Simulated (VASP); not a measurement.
# YSi (Cmcm) in VASP: settings compared, part 3 of 3

VASP 6.6.1.

## 5. Single point, PBEsol

This run uses another cell than the first one, of 23.01 Å³/atom, 1.128 times its volume.

Input file INCAR:

```
PREC     = Accurate       # precision mode
ENCUT    = 520            # plane-wave cutoff, eV
EDIFF    = 1E-6           # SCF threshold, eV
ISMEAR   = -1             # smearing method
SIGMA    = 0.05           # smearing width, eV
LREAL    = False          # projectors in reciprocal space
LASPH    = True           # aspherical terms in the spheres
NELM     = 100            # most SCF steps
ALGO     = Fast           # electronic algorithm
ISIF     = 2              # what is computed and relaxed
LWAVE    = False          # write WAVECAR
LCHARG   = False          # write CHGCAR
GGA      = PS             # functional
NBANDS   = 23             # bands
```

Input file KPOINTS:

```
Automatic mesh
0
Gamma
  7 7 7
```

Input file POSCAR:

```
YSi
1.0
    2.1853351582     -5.3874035461      0.0000000000
    2.1853351582      5.3874035461      0.0000000000
    0.0000000000      0.0000000000      3.9088437336
Y Si
2 2
Direct
    0.8593721800      0.1406278200      0.2500000000
    0.1406278200      0.8593721800      0.7500000000
    0.5755238800      0.4244761200      0.2500000000
    0.4244761200      0.5755238800      0.7500000000
```

Potentials or basis: VASP PAW PBE potentials, release 64 (Y_sv, Si).

Launch:

```bash
> cat potpaw_PBE.64/Y_sv/POTCAR potpaw_PBE.64/Si/POTCAR > POTCAR
> mpirun -np 1 vasp_std > vasp.out
```

OUTCAR:

```text
PREC = Accurate
   ENCUT = 520
   EDIFF = 1E-6
   ISMEAR = -1
   LREAL = False
   LASPH = True
   NELM = 100
   ISIF = 2
   GGA = PS

 ion  position               nearest neighbor table
   1  0.859  0.141  0.250-   4 3.01   4 3.01   4 3.01   4 3.01   3 3.06   3 3.19   3 3.19   2 3.61
                             2 3.61   2 3.76   2 3.76   2 3.76   2 3.76
   2  0.141  0.859  0.750-   3 3.01   3 3.01   3 3.01   3 3.01   4 3.06   4 3.19   4 3.19   1 3.61
                             1 3.61   1 3.76   1 3.76   1 3.76   1 3.76
   3  0.576  0.424  0.250-   4 2.54   4 2.54   2 3.01   2 3.01   2 3.01   2 3.01   1 3.06   1 3.19
                             1 3.19
   4  0.424  0.576  0.750-   3 2.54   3 2.54   1 3.01   1 3.01   1 3.01   1 3.01   2 3.06   2 3.19
                             2 3.19

  LATTYP: Found a base centered orthorhombic cell.
 ALAT       =     4.3706703164
 B/A-ratio  =     2.4652527672
 C/A-ratio  =     0.8943350678

  Lattice vectors:

 A1 = (   2.1853351582,  -5.3874035461,   0.0000000000)
 A2 = (   2.1853351582,   5.3874035461,   0.0000000000)
 A3 = (   0.0000000000,   0.0000000000,   3.9088437336)

Analysis of symmetry for initial positions (statically):
=====================================================================
 Subroutine PRICEL returns:
 Original cell was already a primitive cell.

 Routine SETGRP: Setting up the symmetry group for a
 base centered orthorhombic supercell.

 Subroutine GETGRP returns: Found  8 space group operations
 (whereof  4 operations were pure point group operations)
 out of a pool of  8 trial point group operations.

The static configuration has the point symmetry C_2h.
 The point group associated with its full space group is D_2h.

Analysis of symmetry for dynamics (positions and initial velocities):
=====================================================================
 Subroutine PRICEL returns:
 Original cell was already a primitive cell.

 Routine SETGRP: Setting up the symmetry group for a
 base centered orthorhombic supercell.

[... 130 lines left out ...]
  volume/ion in A,a.u.               =      23.01       155.28
  Fermi-wavevector in a.u.,A,eV,Ry     =   1.126652  2.129064 17.270497  1.269346
  Thomas-Fermi vector in A             =   2.263335
   LORBIT       =      0    0 simple, 1 ext, 2 COOP (PROOUT), +10 PAW based schemes
   GGA     = PS    functional components
   LHFCALC =     F    Hartree Fock is set to
   AEXX    =    0.0000 exact exchange contribution
   IVDW    =     0    specifies the selected vdW correction
   LEPSILON=     F    determine dielectric tensor
   LRPA    =     F    only Hartree local field effects (RPA)
 non-spin polarized calculation
 RMM-DIIS sequential band-by-band and
  energy-cutoff  :      520.00
  volume of cell :       92.04
 maximum number of plane-waves:      2500
 NGX is ok and might be reduce to    48
   NGX = 21   NGY = 21   NGZ = 15

 number of electron      29.9999998 magnetization

 Free energy of the ion-electron system (eV)
  ---------------------------------------------------
  ext. energy  EPLUGINS =         0.00000000
  ---------------------------------------------------
  free energy    TOTEN  =       -28.65999987 eV

  energy without entropy =      -28.63577900  energy(sigma->0) =      -28.64788943

 E-fermi :   5.0746     XC(G=0): -10.1940

 val. band max:        5.0671427632   @ k =   0.0000   0.0000   0.1429
 cond. band min:       5.0852405733   @ k =   0.4286   0.0000   0.1429
 fundamental gap:      0.0180978101
 Fermi energy:         5.0745582378

 k-point     1 :       0.0000    0.0000    0.0000
  band No.  band energies     occupation
      1     -37.3424      2.00000
      2     -37.2965      2.00000
      3     -17.5516      2.00000
      4     -17.4007      2.00000
      5     -17.3432      2.00000
      6     -17.3361      2.00000
[... 613 lines left out ...]
     22       9.1417      0.00000
     23       9.5988      0.00000

 [... further k-points ...]

------------------------ aborting loop because EDIFF is reached ----------------------------------------

  FORCE on cell =-STRESS in cart. coord.  units (eV):
  Direction    XX          YY          ZZ          XY          YZ          ZX
  --------------------------------------------------------------------------------------
  -------------------------------------------------------------------------------------
  Total       -4.2081902     -4.0584488     -3.9224598      0.0000000      0.0000000      0.0000000
  in kB      -73.2537858    -70.6471737    -68.2799545      0.0000000      0.0000000      0.0000000
  external PRESSURE =     -70.7269713 kB  Pullay stress =       0.0000000 kB

 VOLUME and BASIS-vectors are now :
 -----------------------------------------------------------------------------
  energy-cutoff  :      520.00
  volume of cell :       92.04
      direct lattice vectors                 reciprocal lattice vectors
     2.185335158 -5.387403546  0.000000000     0.228797857 -0.092809086  0.000000000
     2.185335158  5.387403546  0.000000000     0.228797857  0.092809086  0.000000000
     0.000000000  0.000000000  3.908843734     0.000000000  0.000000000  0.255830130

 POSITION                                       TOTAL-FORCE (eV/Angst)
 -----------------------------------------------------------------------------------
      2.18534     -3.87217      0.97721         0.000000     -0.142175     -0.000000
      2.18534      3.87217      2.93163         0.000000      0.142175      0.000000
      2.18534     -0.81376      0.97721         0.000000     -0.005481      0.000000
      2.18534      0.81376      2.93163         0.000000      0.005481      0.000000
 -----------------------------------------------------------------------------------
    total drift:                                0.000000     -0.000000      0.000000

  FREE ENERGIE OF THE ION-ELECTRON SYSTEM (eV)
  ---------------------------------------------------
  free  energy   TOTEN  =       -28.6599998658 eV

  energy  without entropy=      -28.6357789999  energy(sigma->0) =      -28.64788943
```

OSZICAR:

```text
N       E                     dE             d eps       ncg     rms          rms(c)
DAV:   1     0.114035584366E+03    0.11404E+03   -0.14075E+04  2944   0.121E+03
DAV:   2    -0.200096258993E+02   -0.13405E+03   -0.12849E+03  3498   0.266E+02
DAV:   3    -0.296707341381E+02   -0.96611E+01   -0.95341E+01  5194   0.458E+01
[... 11 lines left out ...]
RMM:  15    -0.286599872928E+02   -0.80674E-05   -0.16857E-04  5166   0.512E-02    0.219E-02
RMM:  16    -0.286599963884E+02   -0.90956E-05   -0.73956E-05  5148   0.355E-02    0.275E-02
RMM:  17    -0.286599982471E+02   -0.18587E-05   -0.32707E-05  4618   0.180E-02    0.125E-02
RMM:  18    -0.286599993880E+02   -0.11409E-05   -0.14887E-05  3998   0.114E-02    0.416E-03
RMM:  19    -0.286599998658E+02   -0.47776E-06   -0.58627E-06  3409   0.765E-03
   1 F= -.28660000E+02 E0= -.28647889E+02  d E =-.242209E-01
```

stdout:

```text
POSCAR found type information on POSCAR Y Si
 POSCAR found :  2 types and       4 ions
 scaLAPACK will be used
 -----------------------------------------------------------------------------
|                                                                             |
|                                                                             |
|     You enforced a specific xc type in the INCAR file but a different       |
|     I HOPE YOU KNOW WHAT YOU ARE DOING!                                     |
|                                                                             |
 -----------------------------------------------------------------------------

 LDA part: xc-table for (Slater+PW92), standard interpolation
 POSCAR, INCAR and KPOINTS ok, starting setup
 FFT: planning ... GRIDC
 FFT: planning ... GRID_SOFT
 FFT: planning ... GRID
 WAVECAR not read
 entering main loop
WARNING in EDDRMM: call to ZHEGV failed, returncode =   8  4     11
WARNING in EDDRMM: call to ZHEGV failed, returncode =   8  4      9
WARNING in EDDRMM: call to ZHEGV failed, returncode =   6  3     11
WARNING in EDDRMM: call to ZHEGV failed, returncode =   8  4     17
```

Run time: 2.9 min. Hardware: 1 thread of AMD EPYC 9R45 (Zen 5), shared host; peak memory 0.3 GiB.

Results:

* Free energy: -28.6600 eV
* Pressure: -7.1 GPa
* Largest force: 0.142 eV/Å
* Band gap on the k mesh: none (metal or under the smearing width)

Forces in eV/Å, atoms in the order of the input:
```
Y    0.000 -0.142  0.000
Y    0.000  0.142  0.000
Si   0.000 -0.005  0.000
Si   0.000  0.005  0.000
```

Stress tensor (GPa, compression positive):
```
-7.33  0.00  0.00
 0.00 -7.06  0.00
 0.00  0.00 -6.83
```

Levels at points of the mesh, in eV from the Fermi level:
```
           k point  band 12  band 13  band 14  band 15  band 16  band 17  band 18  band 19
(0.00, 0.00, 0.00)    -2.33    -1.67    -1.19     0.14     0.64     1.64     2.42     2.45
```

Caveat: the PAW data sets were made with another functional, which shifts forces and pressure a little.

## 6. The runs side by side

```tsv
level	potentials or basis	cell	gap on the mesh (eV)	pressure (GPa)	largest force (eV/Å)
PBE	VASP PAW PBE potentials, release 64 (Y_sv, Si)	Cmcm, 20.41 Å³/atom	none	6.2	0.08
PBE	VASP PAW PBE potentials, release 64 (Y_sv, Si)	Cmcm, 21.71 Å³/atom	none	-0.1	0.04
LDA	VASP PAW LDA potentials, release 64 (Y_sv, Si)	Cmcm, 21.71 Å³/atom	none	-4.8	0.10
PBEsol	VASP PAW PBE potentials, release 64 (Y_sv, Si)	Cmcm, 23.01 Å³/atom	none	-7.1	0.14
```

Alike in all rows: task single point; no spin polarisation; k mesh 7 × 7 × 7; cutoff (eV) 520; smearing fermi-dirac 0.05 eV.

Caveats: the PAW data sets were made with another functional, which shifts forces and pressure a little (some runs).

Total energies depend on the potentials used, so only differences within one code and one set of settings carry meaning.
